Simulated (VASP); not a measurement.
**Core-hole spectrum of TiS**

Wanted: the near-edge structure of TiS. The cell has space group P-6m2, a computed entry that need not be the common form of this compound. The start is a computed cell from the Materials Project.

Method: LDA, no spin polarisation; plane waves and PAW (Ti_sv, Ti_sv, S), in the first sound run; inputs show where later runs differ, in VASP 6.6.1.

Report form: the programs' logs are mostly left out.

### Step 1. Set-up

Symmetry: P-6m2, No. 187, hexagonal system. Conventional cell: a = 3.267 Å, b = 3.267 Å, c = 3.217 Å, α = 90.00°, β = 90.00°, γ = 120.00°. Nearest to Ti lie 6 S at 2.48 Å. Nearest to S lie 6 Ti at 2.48 Å. Farther neighbours and most contacts between anions are not listed.

### Step 2. Supercell without a hole

The cell without a hole gives, with ICORELEVEL = 1, the Kohn-Sham core levels of the initial state. It is a supercell, which puts a hole 5.7 Å from its nearest image.

File INCAR:

```
SYSTEM = TiS
PREC = Accurate
ENCUT = 400
EDIFF = 1E-05
NELM = 100
ISMEAR = 0
SIGMA = 0.05
LREAL = .FALSE.
ALGO = Normal
GGA = CA
NBANDS = 66
LASPH = .TRUE.
LWAVE = .FALSE.
LCHARG = .FALSE.
KPAR = 4
NCORE = 2
ICORELEVEL = 1
```

File POSCAR:

```
TiS
1.0
    4.9007561722      2.8294528953      0.0000000000
    0.0000000001     -5.6589057906      0.0000000000
    0.0000000000      0.0000000000     -6.4341242200
Ti Ti S
1 5 6
Direct
    0.6666666667      0.6666666667      0.5000000000
    0.6666666667      0.6666666667      0.0000000000
    0.3333333334      0.0000000000      0.5000000000
    0.3333333334      0.0000000000      0.0000000000
    0.0000000000      0.3333333334      0.5000000000
    0.0000000000      0.3333333334      0.0000000000
    0.3333333333      0.6666666667      0.2500000000
    0.3333333333      0.6666666667      0.7500000000
    0.0000000000      0.0000000000      0.2500000000
    0.0000000000      0.0000000000      0.7500000000
    0.6666666667      0.3333333333      0.2500000000
    0.6666666667      0.3333333333      0.7500000000
```

File KPOINTS:

```
Automatic mesh
0
Gamma
4 4 3
0 0 0
```

Potentials, in the order of the species: Ti_sv, Ti_sv and S (PBE family, release 64).

On the command line:

```sh
mpirun -np 8 vasp_std
```

The job ended after 28 s (8 MPI ranks of Intel Xeon Platinum 8175M at 2.50GHz (Skylake/Cascade Lake), shared host; peak memory 1.4 GiB; 2.9 min of CPU time).

This run has no spin polarisation, although Ti can carry a moment. The k-mesh is coarse for a metal. These are scalar-relativistic Kohn-Sham levels of the ground state, with no core hole, so they are not binding energies. The PAW data sets were made with PBE, though LDA sets exist; this is a small mismatch.

Numbers from this step:

```yaml
free_energy_toten: -99.7221 eV
energy_at_zero_smearing: -99.7205 eV
fermi_energy: 9.528 eV
pressure: -8.651 GPa
```

The two shallowest core shells, for the first atom of each element alone. Core levels, by row:

| atom | shell | level below the Fermi level (eV) |
| --- | --- | --- |
| Ti1 | 2s | 531.8 |
| Ti1 | 2p | 439.1 |
| S7 | 2s | 206.4 |
| S7 | 2p | 151.2 |

### Step 3. L2,3 edge, Wyckoff site Ti e, full hole, excited electron kept

This step: supercell core-hole method, LDA, full hole, excited electron kept, no spin polarisation; plane waves and PAW (Ti_sv, Ti_sv, S) (VASP 6.6.1).

One core electron of the first atom, a species of its own in POSCAR, is moved to the lowest empty state, so the cell stays neutral. NBANDS covers the range above the edge.

File INCAR:

```
SYSTEM = TiS
PREC = Accurate
ENCUT = 400
EDIFF = 1E-06
NELM = 100
ISMEAR = 0
SIGMA = 0.05
LREAL = .FALSE.
ALGO = Normal
GGA = CA
NBANDS = 160
LASPH = .TRUE.
LWAVE = .FALSE.
LCHARG = .FALSE.
KPAR = 4
ICORELEVEL = 2
CLNT = 1
CLN = 2
CLL = 1
CLZ = 1
CH_LSPEC = .TRUE.
CH_NEDOS = 1500
CH_SIGMA = 0.5
```

POSCAR is that of step 2.

KPOINTS is that of step 2.

On the command line:

```sh
mpirun -np 8 vasp_std
```

It took 82 s on 8 MPI ranks; peak memory 1.8 GiB.

Numbers from this step:

```
free energy (TOTEN)     : -356.2465 eV
energy at zero smearing : -356.2420 eV
pressure                : -11.04 GPa
```

The imaginary dielectric function times 10^5 has structure finer than the step of the table below, so its rows give means over 2 eV, whole bins alone (the curve runs from 446 to 491 eV). Peaks (eV: height): xx 451.1: 743; zz 451.0: 830.

Smoothed further by a Gaussian, to a width of roughly 1 to 1.2 eV in all; heights scale with one over the cell volume; the energy axis is the program's own, and the fall at its high end is where NBANDS ends. Table of imaginary dielectric function times 10^5 by photon energy; means over each step:

| photon energy (eV) | xx | zz |
| --- | --- | --- |
| 448 | 1.17 | 1.20 |
| 450 | 348 | 391 |
| 452 | 466 | 486 |
| 454 | 69.4 | 70.4 |
| 456 | 52.1 | 28.6 |
| 458 | 63.4 | 58.3 |
| 460 | 48.0 | 59.1 |
| 462 | 34.6 | 33.4 |
| 464 | 35.8 | 34.2 |
| 466 | 26.2 | 29.4 |
| 468 | 32.4 | 26.2 |
| 470 | 44.2 | 40.5 |
| 472 | 29.7 | 29.4 |
| 474 | 29.3 | 28.9 |
| 476 | 29.1 | 35.5 |
| 478 | 25.3 | 21.6 |
| 480 | 1.35 | 1.73 |
| 482 | 0 | 0 |

The smoothed xx curve reaches a tenth of its top at about 449 eV.

### Step 4. L2,3 edge, Wyckoff site Ti e, no hole

This step: supercell core-hole method, LDA, no hole, no spin polarisation; plane waves and PAW (Ti_sv, Ti_sv, S) (VASP 6.6.1).

With CLZ = 0 the final states feel no hole, which shows what the hole does. NBANDS covers the range above the edge.

INCAR: that of step 3 with these lines changed.

```diff
@@ -19,3 +19,3 @@
 CLL = 1
-CLZ = 1
+CLZ = 0
 CH_LSPEC = .TRUE.
```

POSCAR is that of step 3.

KPOINTS is that of step 3.

On the command line:

```sh
mpirun -np 8 vasp_std
```

Wall time 55 s (8 MPI ranks); peak memory 1.7 GiB.

Numbers from this step:

```yaml
free_energy_toten: -99.7221 eV
energy_at_zero_smearing: -99.7205 eV
pressure: -8.688 GPa
```

Smoothed further by a Gaussian, to a width of roughly 1 to 1.2 eV in all; heights scale with one over the cell volume; the energy axis is the program's own, and the fall at its high end is where NBANDS ends. Imaginary dielectric function times 10^5 against photon energy; read off at these points:

| photon energy (eV) | xx | zz |
| --- | --- | --- |
| 448.0 | 0.00125 | 7.4e-4 |
| 449.0 | 1.41 | 0.916 |
| 450.0 | 68.5 | 55.4 |
| 451.0 | 314 | 311 |
| 452.0 | 637 | 683 |
| 452.2 | 659 | 707 |
| 453.0 | 449 | 479 |
| 454.0 | 169 | 206 |
| 455.0 | 54.2 | 39.4 |
| 456.0 | 60.8 | 27.5 |
| 457.0 | 86.5 | 66.2 |
| 458.0 | 92.2 | 75.1 |
| 459.0 | 62.5 | 66.8 |
| 460.0 | 70.8 | 93.1 |
| 461.0 | 47.9 | 53.6 |
| 462.0 | 40.0 | 38.8 |
| 463.0 | 47.7 | 44.4 |
| 464.0 | 48.9 | 42.9 |
| 465.0 | 34.6 | 41.2 |
| 466.0 | 32.2 | 36.8 |
| 467.0 | 30.6 | 33.7 |
| 468.0 | 28.9 | 24.8 |
| 469.0 | 55.6 | 39.9 |
| 470.0 | 52.5 | 46.7 |
| 471.0 | 47.4 | 51.1 |
| 472.0 | 36.2 | 35.0 |
| 473.0 | 31.6 | 30.1 |
| 474.0 | 39.5 | 35.6 |
| 475.0 | 26.4 | 32.3 |
| 476.0 | 31.0 | 39.8 |
| 477.0 | 43.4 | 47.8 |
| 478.0 | 34.2 | 26.4 |
| 479.0 | 8.66 | 6.96 |
| 480.0 | 0.830 | 1.34 |
| 481.0 | 0.00652 | 0.0124 |

The smoothed xx curve reaches a tenth of its top at about 450 eV.

### Step 5. Summary

This step: supercell core-hole method, LDA; plane waves and PAW (VASP 6.6.1).

This step runs nothing: it gathers the runs above.

Core-hole runs:

| site | hole | cost (core minutes) |
| --- | --- | --- |
| Ti e | full hole, excited electron kept | 10.93 |
| Ti e | no hole | 7.33 |

### Step 6. Outcome

- L2,3 edge of Ti e, full hole, excited electron kept: xx reaches a tenth of its top at 449.46 eV on the program's axis; share within the next 5 eV of the next 20 eV: 73 %
- L2,3 edge of Ti e, no hole: xx reaches a tenth of its top at 449.99 eV on the program's axis; share within the next 5 eV of the next 20 eV: 67 %

**Reading.** The Ti L2,3 edge, for light polarised along x, reaches a tenth of its top at 449.46 eV on the program's axis. That mark passes over any weaker pre-edge, and only dipole transitions enter. The electron from the core stays in the cell and fills some of the lowest empty states. Whether the program still counts those as final states wasn't checked, so features at and just under the onset are in doubt. Share of the first 20 eV of absorption that lies within 5 eV of the onset: 67 % with no hole and 73 % with full hole, excited electron kept. The hole draws weight to the edge. One site of the element was run (Wyckoff letter e). With 12 atoms and a 4×4×3 mesh the peak shapes still carry the imprint of the mesh, and the holes are close enough to feel one another. The fall at the high end is where NBANDS ends. The method knows neither the spin-orbit splitting of the core shell nor multiplets, so the measured edge has more structure. The other core electrons stay frozen, so neither the program's energy axis nor the change of TOTEN is an excitation energy; spectra are aligned at the onset when set beside measurement. The given cell is kept, although it stands at -8.7 GPa at LDA and ENCUT = 400 eV, which holds the mismatch of the given cell with this functional and any basis-set error. Not tabulated here, as repeats of values shown or as unfit to read for their mesh, reference level or band range: core levels (L2,3 edge).

[Lines on the potential files, build, host, timing and source positions are cut from VASP's logs without a mark.]

[Logs are printed without paths, hosts, clocks, repeated set-up lines and the standing remarks that a program may print on its own settings, such as how far it seeks lower states.]

[Hosts, paths, dates, database ids (printed as entryN), source tags and the programs' standing remarks are cut or masked in the printed files.]
